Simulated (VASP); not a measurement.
A run of VASP 6.6.1 is set up as follows.

File INCAR:

```
ALGO = Fast ; EDIFF = 1E-6
ENCUT = 520 ; GGA = PE
ISIF = 2 ; ISMEAR = 0
LASPH = True ; LCHARG = True
LELF = True ; LREAL = False
LVHAR = True ; LWAVE = False
NBANDS = 28 ; NELM = 100
PREC = Accurate ; SIGMA = 0.1
```

The input KPOINTS:

```
k-points
0
Gamma
  8 8 8
```

Contents of POSCAR:

```
Sc3S
1.0
    5.3633518716      0.0000000000      0.0000000000
    0.0000000000      5.3633518716      0.0000000000
    0.0000000000      0.0000000000      5.3633518716
Sc S
3 1
Direct
    0.0000000000      0.5000000000      0.5000000000
    0.5000000000      0.5000000000      0.0000000000
    0.5000000000      0.0000000000      0.5000000000
    0.0000000000      0.0000000000      0.0000000000
```

Potentials or basis: VASP PAW PBE potentials, release 64 (Sc_sv, S).

The run is started by

```bash
$ cat potpaw_PBE.64/Sc_sv/POTCAR potpaw_PBE.64/S/POTCAR > POTCAR
$ mpirun -np 1 vasp_std > vasp.out
```

Question: What does it give for the pressure?

Answer: -11.0 GPa.

Question: What does it give for the band gap on the k mesh?

Answer: None (metal or under the smearing width).

The PBE single point behind this (4 atoms in its input) took 4 min (wall time) on one MPI rank of Intel Xeon Platinum 8259CL (Skylake/Cascade Lake). The host was shared with other jobs.
